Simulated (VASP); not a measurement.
# Ti2AlC (P6_3/mmc) in VASP: electric field gradients with PBEsol

Aim: the electric field gradients of Ti2AlC with PBEsol.

All numbers are computed with VASP 6.6.1; they aren't measurements. Logs are shortened: lines on timing, memory, paths and dates and some standing lists are left out, and cuts for length are marked.

## 1. The cell of the first run

It takes space group P6_3/mmc (No. 194, hexagonal). The conventional cell has a = 3.036 Å, b = 3.036 Å, c = 13.649 Å, α = 90.00°, β = 90.00°, γ = 120.00°. Ti (site symmetry 3m) has 3 C at 2.09 Å within 2.8 Å. Al (site symmetry -6m2) has 6 Ti at 2.87 Å and 6 Al at 3.04 Å within 3.8 Å. C (site symmetry -3m) has 6 Ti at 2.09 Å within 2.8 Å.

## 2. Electric field gradients, PBEsol

Contents of INCAR:

```
SYSTEM = Ti2AlC
PREC = Accurate
ENCUT = 520
EDIFF = 1E-8
ISMEAR = -1
SIGMA = 0.15
LREAL = .FALSE.
LASPH = .TRUE.
NELM = 80
ALGO = Normal
ISIF = 2
LWAVE = .FALSE.
LCHARG = .FALSE.
GGA = PS
LEFG = .TRUE.
NBANDS = 41
```

Contents of KPOINTS:

```
regular mesh
0
G
  12 12 4
  0 0 0
```

Contents of POSCAR:

```
Ti2AlC
1.0
    3.0361266546      0.0000000000      0.0000000000
   -1.5180633273      2.6293628120      0.0000000000
    0.0000000000      0.0000000000     13.6488138435
Ti Al C
4 2 2
Direct
    0.3333333333      0.6666666667      0.0835412111
    0.6666666667      0.3333333333      0.5835412111
    0.6666666667      0.3333333333      0.9164587889
    0.3333333333      0.6666666667      0.4164587889
    0.3333333333      0.6666666667      0.7500000000
    0.6666666667      0.3333333333      0.2500000000
    0.0000000000      0.0000000000      0.0000000000
    0.0000000000      0.0000000000      0.5000000000
```

Potentials or basis: VASP PAW PBE potentials, release 64 (Ti_sv, Al, C).

The run is started by

```bash
cat potpaw_PBE.64/Ti_sv/POTCAR potpaw_PBE.64/Al/POTCAR potpaw_PBE.64/C/POTCAR > POTCAR
mpirun -np 1 vasp_std > vasp.out
```

OUTCAR:

```text
SYSTEM = Ti2AlC
   PREC = Accurate
   ENCUT = 520
   EDIFF = 1E-8
   ISMEAR = -1
   LREAL = .FALSE.
   LASPH = .TRUE.
   NELM = 80
   ISIF = 2
   GGA = PS

 ion  position               nearest neighbor table
   1  0.333  0.667  0.084-   7 2.09   7 2.09   7 2.09   6 2.87   6 2.87   6 2.87   3 2.88   3 2.88
                             3 2.88
   2  0.667  0.333  0.584-   8 2.09   8 2.09   8 2.09   5 2.87   5 2.87   5 2.87   4 2.88   4 2.88
                             4 2.88
   3  0.667  0.333  0.916-   7 2.09   7 2.09   7 2.09   5 2.87   5 2.87   5 2.87   1 2.88   1 2.88
                             1 2.88
   4  0.333  0.667  0.416-   8 2.09   8 2.09   8 2.09   6 2.87   6 2.87   6 2.87   2 2.88   2 2.88
                             2 2.88
   5  0.333  0.667  0.750-   2 2.87   3 2.87   2 2.87   3 2.87   2 2.87   3 2.87
   6  0.667  0.333  0.250-   1 2.87   4 2.87   1 2.87   4 2.87   1 2.87   4 2.87
   7  0.000  0.000  0.000-   1 2.09   3 2.09   3 2.09   1 2.09   3 2.09   1 2.09
   8  0.000  0.000  0.500-   2 2.09   4 2.09   2 2.09   4 2.09   2 2.09   4 2.09

  LATTYP: Found a hexagonal cell.
 ALAT       =     3.0361266546
 C/A-ratio  =     4.4954691936

  Lattice vectors:

 A1 = (   3.0361266546,   0.0000000000,   0.0000000000)
 A2 = (  -1.5180633273,   2.6293628120,   0.0000000000)
 A3 = (   0.0000000000,   0.0000000000,  13.6488138435)

Analysis of symmetry for initial positions (statically):
=====================================================================
 Subroutine PRICEL returns:
 Original cell was already a primitive cell.

 Routine SETGRP: Setting up the symmetry group for a
 hexagonal supercell.

 Subroutine GETGRP returns: Found 24 space group operations
 (whereof 12 operations were pure point group operations)
 out of a pool of 24 trial point group operations.

The static configuration has the point symmetry D_3d.
 The point group associated with its full space group is D_6h.

Analysis of symmetry for dynamics (positions and initial velocities):
=====================================================================
 Subroutine PRICEL returns:
 Original cell was already a primitive cell.

 Routine SETGRP: Setting up the symmetry group for a
 hexagonal supercell.

 Subroutine GETGRP returns: Found 24 space group operations
 (whereof 12 operations were pure point group operations)
 out of a pool of 24 trial point group operations.

The dynamic configuration has the point symmetry D_3d.
 The point group associated with its full space group is D_6h.

 Subroutine INISYM returns: Found 24 space group operations
 (whereof 12 operations are pure point group operations),
 and found     1 'primitive' translations

----------------------------------------------------------------------------------------

                                     Primitive cell

  volume of cell :     108.9596

  direct lattice vectors                    reciprocal lattice vectors
     3.036126655  0.000000000  0.000000000     0.329367024  0.190160140  0.000000000
    -1.518063327  2.629362812  0.000000000     0.000000000  0.380320280  0.000000000
     0.000000000  0.000000000 13.648813843     0.000000000  0.000000000  0.073266440

  length of vectors
     3.036126655  3.036126655 13.648813843     0.380320280  0.380320280  0.073266440

  position of ions in fractional coordinates (direct lattice)
     0.333333333  0.666666667  0.083541211
     0.666666667  0.333333333  0.583541211
     0.666666667  0.333333333  0.916458789
     0.333333333  0.666666667  0.416458789
     0.333333333  0.666666667  0.750000000
     0.666666667  0.333333333  0.250000000
     0.000000000  0.000000000  0.000000000
     0.000000000  0.000000000  0.500000000

  ion indices of the primitive-cell ions
   primitive index   ion index
                 1           1
                 2           2
[... 80 lines left out ...]
   EDIFFG = 0.1E-06   stopping-criterion for IOM
   NSW    =      0    number of steps for IOM
   IBRION =     -1    ionic relax: 0-MD 1-quasi-New 2-CG
   NFREE  =      0    steps in history (QN), initial steepest desc. (CG)
   ISIF   =      2    stress and relaxation
   ISYM   =      2    0-nonsym 1-usesym 2-fastsym
   POTIM  = 0.5000    time-step for ionic-motion
   TEBEG  =    0.0;   TEEND  =   0.0 temperature during run
   PSTRESS=    0.0 pullay stress
   NELECT =      62.0000    total number of electrons
   NUPDOWN=      -1.0000    fix difference up-down
   EMIN   =  10.00;   EMAX   =-10.00  energy-range for DOS
   EFERMI =   0.00;   METHOD = LEGACY
   ISMEAR =    -1;   SIGMA  =   0.15  broadening in eV -4-tet -1-fermi 0-gaus
   EFERMI_NEDOS =   21; number of points for ismear=-14 and -15
   IALGO  =     38    algorithm
   IMIX   =      4    mixing-type and parameters
     AMIX     =   0.40;   BMIX     =  1.00
     AMIX_MAG =   1.60;   BMIX_MAG =  1.00
  volume/ion in A,a.u.               =      13.62        91.91
  Fermi-wavevector in a.u.,A,eV,Ry     =   1.356595  2.563593 25.039491  1.840351
  Thomas-Fermi vector in A             =   2.483585
   LORBIT       =      0    0 simple, 1 ext, 2 COOP (PROOUT), +10 PAW based schemes
   GGA     = PS    functional components
   LHFCALC =     F    Hartree Fock is set to
   AEXX    =    0.0000 exact exchange contribution
   IVDW    =     0    specifies the selected vdW correction
   LEPSILON=     F    determine dielectric tensor
   LRPA    =     F    only Hartree local field effects (RPA)
 non-spin polarized calculation
  energy-cutoff  :      520.00
  volume of cell :      108.96
 maximum number of plane-waves:      2964
 NGX is ok and might be reduce to    24
   NGX = 11   NGY = 11   NGZ = 51

 number of electron      62.0000004 magnetization

 Free energy of the ion-electron system (eV)
  ---------------------------------------------------
  ext. energy  EPLUGINS =         0.00000000
  ---------------------------------------------------
  free energy    TOTEN  =       -66.98295529 eV

  energy without entropy =      -66.73777981  energy(sigma->0) =      -66.86036755

 E-fermi :   8.1314     XC(G=0): -11.5949

 val. band max:        8.1087143570   @ k =   0.3333   0.3333   0.2500
 cond. band min:       8.1382536170   @ k =   0.2500   0.0833   0.2500
 fundamental gap:      0.0295392600
 Fermi energy:         8.1314145731

 k-point     1 :       0.0000    0.0000    0.0000
  band No.  band energies     occupation
      1     -48.1260      2.00000
      2     -48.1259      2.00000
      3     -48.0465      2.00000
      4     -48.0465      2.00000
      5     -24.7773      2.00000
      6     -24.7748      2.00000
[... 1045 lines left out ...]
     40      11.0039      0.00000
     41      11.1384      0.00000

 [... further k-points ...]

------------------------ aborting loop because EDIFF is reached ----------------------------------------

  FORCE on cell =-STRESS in cart. coord.  units (eV):
  Direction    XX          YY          ZZ          XY          YZ          ZX
  --------------------------------------------------------------------------------------
  -------------------------------------------------------------------------------------
  Total        0.0845757      0.0845757      0.1118950      0.0000000     -0.0000000      0.0000000
  in kB        1.2436293      1.2436293      1.6453405      0.0000000     -0.0000000      0.0000000
  external PRESSURE =       1.3775331 kB  Pullay stress =       0.0000000 kB

 VOLUME and BASIS-vectors are now :
 -----------------------------------------------------------------------------
  energy-cutoff  :      520.00
  volume of cell :      108.96
      direct lattice vectors                 reciprocal lattice vectors
     3.036126655  0.000000000  0.000000000     0.329367024  0.190160140  0.000000000
    -1.518063327  2.629362812  0.000000000     0.000000000  0.380320280  0.000000000
     0.000000000  0.000000000 13.648813843     0.000000000  0.000000000  0.073266440

 POSITION                                       TOTAL-FORCE (eV/Angst)
 -----------------------------------------------------------------------------------
     -0.00000      1.75291      1.14024        -0.000000      0.000000      0.018823
      1.51806      0.87645      7.96465         0.000000      0.000000      0.018823
      1.51806      0.87645     12.50858         0.000000      0.000000     -0.018823
     -0.00000      1.75291      5.68417        -0.000000      0.000000     -0.018823
     -0.00000      1.75291     10.23661         0.000000      0.000000      0.000000
      1.51806      0.87645      3.41220         0.000000     -0.000000      0.000000
      0.00000      0.00000      0.00000         0.000000      0.000000      0.000000
      0.00000      0.00000      6.82441         0.000000      0.000000      0.000000
 -----------------------------------------------------------------------------------
    total drift:                               -0.000000      0.000000     -0.000000

  FREE ENERGIE OF THE ION-ELECTRON SYSTEM (eV)
  ---------------------------------------------------
  free  energy   TOTEN  =       -66.9829552857 eV

  energy  without entropy=      -66.7377798137  energy(sigma->0) =      -66.86036755

 Electric field gradients (V/A^2)
---------------------------------------------------------------------
 ion       V_xx      V_yy      V_zz      V_xy      V_xz      V_yz
---------------------------------------------------------------------
   1     -11.516   -11.517    23.033    -0.001     0.000    -0.000
   2     -11.516   -11.517    23.033    -0.001    -0.000     0.000
   3     -11.516   -11.517    23.033    -0.001     0.000    -0.000
   4     -11.516   -11.517    23.033    -0.001    -0.000     0.000
   5      22.550    22.550   -45.100     0.000     0.000    -0.000
   6      22.550    22.550   -45.100     0.000    -0.000     0.000
   7      -1.494    -1.493     2.987     0.000    -0.000     0.000
   8      -1.494    -1.493     2.987     0.000     0.000    -0.000
---------------------------------------------------------------------

 Electric field gradients after diagonalization (V/A^2)
 (convention: |V_zz| > |V_xx| > |V_yy|)
----------------------------------------------------------------------
 ion       V_xx      V_yy      V_zz     asymmetry (V_yy - V_xx)/ V_zz
----------------------------------------------------------------------
   1     -11.518   -11.515    23.033       0.000
   2     -11.518   -11.515    23.033       0.000
   3     -11.518   -11.515    23.033       0.000
   4     -11.518   -11.515    23.033       0.000
   5      22.550    22.550   -45.100       0.000
   6      22.550    22.550   -45.100       0.000
   7      -1.494    -1.493     2.987       0.000
   8      -1.494    -1.493     2.987       0.000
----------------------------------------------------------------------

           NMR quadrupolar parameters

 Cq : quadrupolar parameter    Cq=e*Q*V_zz/h
 eta: asymmetry parameters     (V_yy - V_xx)/ V_zz
 Q  : nuclear electric quadrupole moment in mb (millibarn)
----------------------------------------------------------------------
 ion       Cq(MHz)       eta       Q (mb)
----------------------------------------------------------------------
   1       0.056       0.000       1.000
   2       0.056       0.000       1.000
   3       0.056       0.000       1.000
   4       0.056       0.000       1.000
   5      -0.109       0.000       1.000
   6      -0.109       0.000       1.000
   7       0.007       0.000       1.000
   8       0.007       0.000       1.000
----------------------------------------------------------------------
```

Run time: 7.5 min. Hardware: 1 thread of Intel Xeon Platinum 8259CL at 2.50GHz (Skylake/Cascade Lake), shared host; peak memory 0.36 GiB.

What came out:

```
Free energy            : -66.9830 eV
Pressure               : 0.1 GPa
Largest force          : 0.019 eV/Å
Band gap on the k mesh : zero (band 31 reaches 9.06 eV, above the bottom of band 32 at 7.30 eV)
```

Forces on the atoms (eV/Å):
```
Ti   0.000  0.000  0.019
Ti   0.000  0.000  0.019
Ti   0.000  0.000 -0.019
Ti   0.000  0.000 -0.019
Al   0.000  0.000  0.000
Al   0.000  0.000  0.000
C    0.000  0.000  0.000
C    0.000  0.000  0.000
```

Levels at points of the mesh, in eV from the Fermi level:
```tsv
k point	band 29	band 30	band 31	band 32	band 33	band 34	band 35	band 36
(0.00, 0.00, 0.00)	0.37	0.69	0.92	0.92	0.94	0.94	1.87	1.87
(0.50, 0.00, 0.00)	-1.34	-1.31	-0.73	-0.71	1.66	2.16	2.28	2.51
(0.00, 0.00, 0.50)	0.55	0.55	0.93	0.93	0.93	0.93	1.89	1.89
(0.50, 0.00, 0.50)	-1.32	-1.32	-0.72	-0.72	1.92	1.92	2.39	2.39
```

Electric field gradients, principal values (V/Å²):
| atom | least | middle | greatest (by size) |
| --- | --- | --- | --- |
| 1 Ti | -11.515 | -11.518 | 23.033 |
| 2 Ti | -11.515 | -11.518 | 23.033 |
| 3 Ti | -11.515 | -11.518 | 23.033 |
| 4 Ti | -11.515 | -11.518 | 23.033 |
| 5 Al | 22.550 | 22.550 | -45.100 |
| 6 Al | 22.550 | 22.550 | -45.100 |
| 7 C | -1.493 | -1.494 | 2.987 |
| 8 C | -1.493 | -1.494 | 2.987 |

Caveat: without QUAD_EFG the Cq values of the log hold for a quadrupole moment of 1 mb, not for the nuclei; the PAW data sets were made with another functional, which shifts forces and pressure a little.
